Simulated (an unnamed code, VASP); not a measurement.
**Ga13P9O42 (amorphous 59Ga2O3-41P2O5 (mol %)): VASP beside the unnamed code**

One calculation is typed for both programs; each brings its own data sets. How far apart do they land? Of the first pair: The structure shown is the start of the unnamed-code relaxation below; VASP solves that cell, so the two are compared at the walk's first step.

Program: the unnamed code. Level of theory: plane waves, with VASP 6.6.1 beside it; PBE. Results are calculated unless marked as measured.

### 1. The structure

The cell holds 64 atoms: 13 Ga, 9 P and 42 O. Cell: a = 9.208 Å, b = 9.208 Å, c = 9.208 Å, α = 90.0°, β = 90.0°, γ = 90.0°. As first built, before any earlier steps moved the atoms or strained the cell (in the runner's words): 64 atoms (13 Fe, 9 P, 42 O) placed at random at 3.33 g/cm^3, melted at 5000 K for 10 ps at fixed volume with the Morse and Coulomb pair potential with partial charges (Pedone, Malavasi, Menziani, Cormack and Segre, J. Phys. Chem. B 110, 11780 (2006)). Quenched from 5000 K to 300 K at 100 K/ps and fixed volume, held 10 ps at zero pressure, then minimised at fixed cell. Then Fe was replaced by Ga and the cell scaled by 1.005 (the potential has no terms for the new elements, so the cell is a start for a DFT relaxation). The cell carries charge +1.

### 2. The unnamed code: relaxation, PBE

The unnamed code runs on its PAW soft_1 files.

The two programs are compared at the cell with which this relaxation starts, whose forces are those of its first step.

input.yaml

```yaml
crystal:
  lattice:
    - [9.20781, 0.0, 0.0]
    - [0.0, 9.20781, 0.0]
    - [0.0, 0.0, 9.20781]
  atoms:
    - { symbol: Ga, position: [0.44667, 0.25593, 0.89845] }
    - { symbol: Ga, position: [0.97902, 0.8846, 0.90038] }
    - { symbol: Ga, position: [0.06799, 0.87913, 0.26972] }
    - { symbol: Ga, position: [0.91865, 0.05213, 0.58856] }
    - { symbol: Ga, position: [0.58824, 0.94343, 0.34303] }
    - { symbol: Ga, position: [0.97074, 0.61123, 0.06688] }
    - { symbol: Ga, position: [0.83836, 0.26278, 0.97614] }
    - { symbol: Ga, position: [0.3553, 0.35768, 0.54361] }
    - { symbol: Ga, position: [0.39898, 0.73514, 0.01493] }
    - { symbol: Ga, position: [0.58866, 0.04967, 0.67978] }
    - { symbol: Ga, position: [0.93674, 0.66759, 0.67207] }
    - { symbol: Ga, position: [0.72983, 0.36307, 0.58728] }
    - { symbol: Ga, position: [0.58648, 0.66288, 0.55629] }
    - { symbol: P, position: [0.28551, 0.00317, 0.47566] }
    - { symbol: P, position: [0.66731, 0.01563, 0.99137] }
    - { symbol: P, position: [0.22424, 0.55976, 0.25426] }
    - { symbol: P, position: [0.79725, 0.20957, 0.32166] }
    - { symbol: P, position: [0.6276, 0.54263, 0.89687] }
    - { symbol: P, position: [0.05556, 0.33322, 0.72205] }
    - { symbol: P, position: [0.79306, 0.69582, 0.3416] }
    - { symbol: P, position: [0.27919, 0.75457, 0.67302] }
    - { symbol: P, position: [0.23335, 0.04006, 0.03747] }
    - { symbol: O, position: [0.93414, 0.43964, 0.65707] }
    - { symbol: O, position: [0.85916, 0.23944, 0.17083] }
    - { symbol: O, position: [0.38401, 0.92852, 0.36312] }
    - { symbol: O, position: [0.31791, 0.16418, 0.47748] }
    - { symbol: O, position: [0.91145, 0.88589, 0.69959] }
    - { symbol: O, position: [0.35969, 0.60457, 0.16092] }
    - { symbol: O, position: [0.64275, 0.93431, 0.13168] }
    - { symbol: O, position: [0.59329, 0.67788, 0.98812] }
    - { symbol: O, position: [0.64091, 0.14322, 0.33235] }
    - { symbol: O, position: [0.15508, 0.69583, 0.32327] }
    - { symbol: O, position: [0.35561, 0.92507, 0.05911] }
    - { symbol: O, position: [0.61791, 0.90184, 0.54895] }
    - { symbol: O, position: [0.29989, 0.7328, 0.8357] }
    - { symbol: O, position: [0.31195, 0.92662, 0.63675] }
    - { symbol: O, position: [0.94996, 0.67294, 0.87297] }
    - { symbol: O, position: [0.83498, 0.03805, 0.95668] }
    - { symbol: O, position: [0.79661, 0.35681, 0.39971] }
    - { symbol: O, position: [0.05658, 0.18669, 0.64492] }
    - { symbol: O, position: [0.3056, 0.19213, 0.01909] }
    - { symbol: O, position: [0.1414, 0.05045, 0.17605] }
    - { symbol: O, position: [0.01446, 0.31425, 0.88593] }
    - { symbol: O, position: [0.90348, 0.10342, 0.39502] }
    - { symbol: O, position: [0.01292, 0.80766, 0.08848] }
    - { symbol: O, position: [0.27034, 0.44819, 0.37004] }
    - { symbol: O, position: [0.12604, 0.96211, 0.45186] }
    - { symbol: O, position: [0.75551, 0.17446, 0.6677] }
    - { symbol: O, position: [0.13062, 0.70763, 0.62151] }
    - { symbol: O, position: [0.4864, 0.45182, 0.89012] }
    - { symbol: O, position: [0.67698, 0.59273, 0.7413] }
    - { symbol: O, position: [0.80676, 0.63371, 0.50424] }
    - { symbol: O, position: [0.54656, 0.44296, 0.53953] }
    - { symbol: O, position: [0.62252, 0.72294, 0.34206] }
    - { symbol: O, position: [0.83285, 0.5911, 0.22148] }
    - { symbol: O, position: [0.62413, 0.18377, 0.99243] }
    - { symbol: O, position: [0.59209, 0.94607, 0.85924] }
    - { symbol: O, position: [0.45968, 0.20161, 0.70966] }
    - { symbol: O, position: [0.38935, 0.6697, 0.58241] }
    - { symbol: O, position: [0.14323, 0.00641, 0.89892] }
    - { symbol: O, position: [0.75621, 0.45466, 0.96154] }
    - { symbol: O, position: [0.11265, 0.49004, 0.14381] }
    - { symbol: O, position: [0.20955, 0.39844, 0.69951] }
    - { symbol: O, position: [0.87182, 0.8412, 0.34204] }
total_charge: 1
kpoints:
  mp_grid: { grid: [1, 1, 1] }
hamiltonian:
  xc: pbe
  pseudopotentials: { kind: paw, paw: { folder: soft_1 } }
scf:
  occupations: { method: fermi_dirac, width: 0.01 }
  lower_state_search: "off"
output:
  forces: true
magnetization:
  spin_polarized: true
  initial_magnetization: 1
relax:
  f_tol: 0.05
  max_steps: 90
```

On the command line:

```bash
$ dft run input.yaml --threads 4 --pin off --max-ram 8192MiB --backend cpu --events-out ev --progress --plain --runs-dir out
```

Numbers of over 12 decimals in the logs are rounded to 6 here.

The program printed:

```text
Engine: dft, aarch64-unknown-linux-gnu
Pseudopotentials: kind: paw
Pseudopotential: Ga, paw, valence charge 13, recommended cutoff 420 eV (normal), soft_1/Ga.paw
Pseudopotential: P, paw, valence charge 5, recommended cutoff 420 eV (normal), soft_1/P.paw
Pseudopotential: O, paw, valence charge 6, recommended cutoff 420 eV (normal), soft_1/O.paw
Functional definition: PBE
  parameter kappa = 0.804
  parameter beta = 0.066725
  exchange = pbe_x(kappa = kappa, mu = beta*pi^2/3)
  correlation = pbe_c(beta = beta)
Crystal: 64 atoms, lattice volume = 780.673 Å³
Basis set: ecut = 420 eV, 15275 PW (Γ), exchange–correlation on 128×128×128 points (8 copies of the dense FFT grid, shifted against one another)
Bands: 297, of which v1, the nominal top of the filled ones, is band 233 counted from 1 (232 counted from 0)
Symmetry: 1 space group operations
Space group: P1 (ITA 1), of the structure as read, at distance tolerance 9.2e-5 Å
Magnetic group: BNS 1.1 (UNI 1), of the structure as read, at distance tolerance 9.2e-5 Å
k-points: 1
Non-local potential: Ga, projectors of the file, l = 0: 2, l = 1: 2, l = 2: 3, l = 3: 1
Non-local potential: P, projectors of the file, l = 0: 2, l = 1: 2, l = 2: 1
Non-local potential: O, projectors of the file, l = 0: 2, l = 1: 2, l = 2: 1
PAW form: soft (Blöchl's): semilocal exchange-correlation on the pseudo side does not see the compensation charge
PAW one-centre angular grid: Ga, 590 points (default); XC on 64 Gauss nodes
PAW one-centre angular grid: P, 110 points (default); XC on 64 Gauss nodes
PAW one-centre angular grid: O, 110 points (default); XC on 64 Gauss nodes
Initial density: superposition of atomic densities (chi_scale 0.1, normalization cell, long waves kept (reshape's long-wave potential 0.84 eV rms))
Starting moments: Σ|m| = 1 μB on 64 of 64 sites
Initial wavefunctions: pseudopotential atomic-orbital guess
Functional: x = pbe(κ = 0.804, μ = 0.219515), c = pbe(β = 0.066725)
SCF iter   1: F=—  HF=-79870.046354 eV  |F-HF|=—  |Δ(HF+E_count)|=         —  Δρ=6.60e-2 (↑6.40e-2 ↓6.60e-2)  dr2=1.03e2  dr2_m=1.32e-1  M=0.600 μB ∫|m|=0.664 μB  β_m=0.30  ethr=3.10e-3  ⟨swp⟩=6.0  Hψ=2570  notcnv=0  defer=52
preconditioner: auto → Resta (q_TF=auto, 2.503 Å⁻¹)  ε∞=3.4  [insulator: Δε(μ)=0.023 eV  Ē_g=18.639 eV  σ=0.010 eV  W_gap=0.52  n_scr=202 (ndim 8)  ℏωp=28.7 eV  f_vac=0.076  D(μ)=45.78/eV (n_scr^D=460)  ε∞_Penn≈3.4]
spin=Collinear: Resta preconditioning applied to the charge; magnetization (m = ρ↑ − ρ↓) channel mixes plain (no charge-response kernel on spin).
SCF iter   2: F=—  HF=-79848.227345 eV  |F-HF|=—  |Δ(HF+E_count)|=    2.18e1  Δρ=4.03e-2 (↑3.80e-2 ↓4.03e-2)  dr2=3.81e1  dr2_m=8.24e-2  M=0.454 μB ∫|m|=0.528 μB  β_m=0.30  ethr=3.10e-3  ⟨swp⟩=3.0  Hψ=1144  notcnv=0  defer=118
preconditioner: auto → Kerker (q_TF=auto, 2.503 Å⁻¹)  [metal: Δε(μ)=0.020 eV  Ē_g=18.080 eV  σ=0.010 eV  W_gap=0.45  n_scr=202 (ndim 8)  ℏωp=28.7 eV  f_vac=0.081  D(μ)=39.70/eV (n_scr^D=364)]
spin=Collinear: Kerker preconditioning applied to the charge; magnetization (m = ρ↑ − ρ↓) channel mixes plain (no charge-response kernel on spin).
SCF iter   3: F=—  HF=-79838.593769 eV  |F-HF|=—  |Δ(HF+E_count)|=    9.63e0  Δρ=2.04e-2 (↑1.79e-2 ↓2.04e-2)  dr2=8.85e0  dr2_m=8.15e-2  M=0.718 μB ∫|m|=0.767 μB  β_m=0.30  ethr=3.10e-3  ⟨swp⟩=3.0  Hψ=1032  notcnv=0  defer=118
SCF iter   4: F=—  HF=-79836.859104 eV  |F-HF|=—  |Δ(HF+E_count)|=    1.73e0  Δρ=1.45e-2 (↑1.20e-2 ↓1.45e-2)  dr2=5.47e0  dr2_m=4.34e-2  M=0.312 μB ∫|m|=0.408 μB  β_m=0.30  ethr=1.90e-3  ⟨swp⟩=2.0  Hψ=590  notcnv=0  defer=118
SCF iter   5: F=—  HF=-79836.282647 eV  |F-HF|=—  |Δ(HF+E_count)|=   5.76e-1  Δρ=1.03e-2 (↑7.37e-3 ↓1.03e-2)  dr2=2.53e0  dr2_m=6.95e-2  M=0.932 μB ∫|m|=0.976 μB  β_m=0.30  ethr=1.18e-3  ⟨swp⟩=2.0  Hψ=486  notcnv=0  defer=118
SCF iter   6: F=—  HF=-79836.018310 eV  |F-HF|=—  |Δ(HF+E_count)|=   2.64e-1  Δρ=1.45e-2 (↑4.80e-3 ↓1.45e-2)  dr2=3.75e0  dr2_m=2.47e-1  M=0.851 μB ∫|m|=0.934 μB  β_m=0.30  ethr=5.44e-4  ⟨swp⟩=3.0  Hψ=987  notcnv=0  defer=118
SCF iter   7: F=—  HF=-79835.885529 eV  |F-HF|=—  |Δ(HF+E_count)|=   1.33e-1  Δρ=5.88e-3 (↑3.65e-3 ↓5.88e-3)  dr2=6.97e-1  dr2_m=4.10e-2  M=0.933 μB ∫|m|=0.999 μB  β_m=0.30  ethr=5.44e-4  ⟨swp⟩=2.0  Hψ=493  notcnv=0  defer=118
SCF iter   8: F=—  HF=-79835.930438 eV  |F-HF|=—  |Δ(HF+E_count)|=   4.49e-2  Δρ=5.35e-3 (↑2.69e-3 ↓5.35e-3)  dr2=5.20e-1  dr2_m=3.95e-2  M=0.957 μB ∫|m|=1.034 μB  β_m=0.30  ethr=1.50e-4  ⟨swp⟩=2.5  Hψ=640  notcnv=0  defer=118
Mixer restart at iter 8: flushing history
spin-set hold released at iteration 8 (site moments contracting): the magnetisation degrees of freedom join the quasi-Newton model from the next iteration; the mixer history was flushed
[...]
atom   2  Ga     0.01336417     0.00338469    -0.00126990
  atom   3  Ga     0.00514735    -0.00107526    -0.00411347
  atom   4  Ga     0.00464749     0.00099768     0.00000985
  atom   5  Ga    -0.00248739     0.00037154    -0.00629311
  atom   6  Ga    -0.00244901    -0.00449959     0.00221129
  atom   7  Ga    -0.00160383    -0.00322480     0.00786025
  atom   8  Ga    -0.00144500     0.00400573    -0.01268892
  atom   9  Ga    -0.00246666    -0.00186584     0.00855478
  atom  10  Ga    -0.00519692     0.00775707    -0.00571677
  atom  11  Ga    -0.00245183    -0.00078570    -0.00323818
  atom  12  Ga    -0.00369486    -0.00274311     0.00789439
  atom  13  Ga    -0.00049167     0.00286566    -0.00447342
  atom  14  P     -0.01785918    -0.00062900     0.00093393
  atom  15  P     -0.00537444     0.00180598    -0.00247139
  atom  16  P      0.00770903    -0.00994667    -0.00242339
  atom  17  P      0.01196222     0.00653833    -0.00172895
  atom  18  P      0.00341652    -0.00842559     0.00070969
  atom  19  P      0.00937421    -0.01745820     0.00842246
  atom  20  P      0.00539549     0.00245415    -0.00598436
  atom  21  P     -0.00616306     0.00102463     0.00086324
  atom  22  P     -0.00997848     0.00666582    -0.00248301
  atom  23  O     -0.00190195     0.00590025    -0.00161371
  atom  24  O     -0.00469234    -0.00425467    -0.00436296
  atom  25  O     -0.00059413     0.00054294    -0.00123252
[...]
atom  57  O     -0.01012721    -0.00065545    -0.00592838
  atom  58  O      0.00366791    -0.00050590     0.01208875
  atom  59  O      0.00324846    -0.00070016    -0.00339694
  atom  60  O     -0.00187964    -0.00234638     0.00345023
  atom  61  O     -0.00401986     0.00452211    -0.00658544
  atom  62  O     -0.00430725     0.00262145    -0.00067402
  atom  63  O      0.00026721    -0.00053267     0.00457341
  atom  64  O     -0.00195151    -0.00947667     0.00127828
  max |Σ_I F_I| component: 3.17e-5 eV/Å
--- Relaxed structure (21 steps of the walk, 16 accepted, 0 SCFs on fresh bases) ---
  F+E_penalty+E_count = -79836.12770687 eV   max|allowed force component| = 1.786e-2 eV/Å
  atoms:
    - { symbol: Ga, position: [0.453768, 0.254092, 0.917686] }
    - { symbol: Ga, position: [0.980565, 0.888369, 0.896590] }
    - { symbol: Ga, position: [0.048961, 0.893081, 0.267764] }
    - { symbol: Ga, position: [0.925014, 0.053774, 0.585325] }
    - { symbol: Ga, position: [0.589719, 0.941954, 0.346291] }
    - { symbol: Ga, position: [0.946005, 0.613452, 0.057919] }
    - { symbol: Ga, position: [0.843387, 0.264253, 0.978740] }
    - { symbol: Ga, position: [0.377754, 0.325335, 0.593986] }
    - { symbol: Ga, position: [0.400371, 0.745054, 0.00312496] }
    - { symbol: Ga, position: [0.598347, 0.042777, 0.685954] }
    - { symbol: Ga, position: [0.936598, 0.672123, 0.667278] }
    - { symbol: Ga, position: [0.739048, 0.362242, 0.589974] }
    - { symbol: Ga, position: [0.584253, 0.661148, 0.560842] }
    - { symbol: P, position: [0.287233, 0.00151856, 0.472621] }
    - { symbol: P, position: [0.673674, 0.014487, 0.997477] }
    - { symbol: P, position: [0.210906, 0.566404, 0.226974] }
    - { symbol: P, position: [0.798647, 0.209428, 0.322156] }
    - { symbol: P, position: [0.631606, 0.546342, 0.899039] }
    - { symbol: P, position: [0.059327, 0.332009, 0.724112] }
    - { symbol: P, position: [0.787370, 0.691873, 0.345425] }
    - { symbol: P, position: [0.278124, 0.751033, 0.664526] }
    - { symbol: P, position: [0.232398, 0.043556, 0.036439] }
    - { symbol: O, position: [0.938866, 0.439616, 0.660293] }
    - { symbol: O, position: [0.861184, 0.242817, 0.172486] }
    - { symbol: O, position: [0.384889, 0.930137, 0.358036] }
    - { symbol: O, position: [0.322202, 0.163194, 0.480778] }
    - { symbol: O, position: [0.912676, 0.889140, 0.696202] }
    - { symbol: O, position: [0.349247, 0.611411, 0.142566] }
    - { symbol: O, position: [0.649335, 0.932237, 0.136702] }
    - { symbol: O, position: [0.592994, 0.677803, 0.993426] }
    - { symbol: O, position: [0.643301, 0.142383, 0.334909] }
    - { symbol: O, position: [0.143453, 0.699601, 0.304848] }
    - { symbol: O, position: [0.358887, 0.932800, 0.055844] }
    - { symbol: O, position: [0.614538, 0.897583, 0.552235] }
    - { symbol: O, position: [0.299192, 0.730962, 0.827576] }
    - { symbol: O, position: [0.311656, 0.922827, 0.631573] }
    - { symbol: O, position: [0.954129, 0.679584, 0.866612] }
    - { symbol: O, position: [0.839114, 0.040905, 0.958366] }
    - { symbol: O, position: [0.800886, 0.355228, 0.402335] }
    - { symbol: O, position: [0.061787, 0.188280, 0.642015] }
    - { symbol: O, position: [0.300131, 0.198407, 0.023842] }
    - { symbol: O, position: [0.137199, 0.052009, 0.172617] }
    - { symbol: O, position: [0.016906, 0.309286, 0.886416] }
    - { symbol: O, position: [0.906914, 0.100791, 0.390698] }
    - { symbol: O, position: [-0.00556872, 0.811161, 0.089243] }
    - { symbol: O, position: [0.248681, 0.461759, 0.352108] }
[...]
- { symbol: O, position: [0.598060, 0.943714, 0.866039] }
    - { symbol: O, position: [0.459617, 0.187485, 0.729151] }
    - { symbol: O, position: [0.386699, 0.664485, 0.573837] }
    - { symbol: O, position: [0.145761, 0.00701588, 0.896746] }
    - { symbol: O, position: [0.765857, 0.463456, 0.964609] }
    - { symbol: O, position: [0.102154, 0.499050, 0.116614] }
    - { symbol: O, position: [0.215443, 0.395818, 0.708266] }
    - { symbol: O, position: [0.863533, 0.839259, 0.349720] }
```

The job ended after 4.7 min (4 threads of Arm Neoverse V2, shared host; peak memory 1.5 GiB).

(Continued in part 2 of 2.)

[Lines on the potential files, build, host, timing and source positions are cut from VASP's logs without a mark.]

[Logs are printed without paths, hosts, clocks, repeated set-up lines and the standing remarks that a program may print on its own settings, such as how far it seeks lower states.]

[Hosts, paths, dates, database ids (printed as entryN), source tags and the programs' standing remarks are cut or masked in the printed files.]

[VASP runs that did not converge can be left out without a line of their own.]
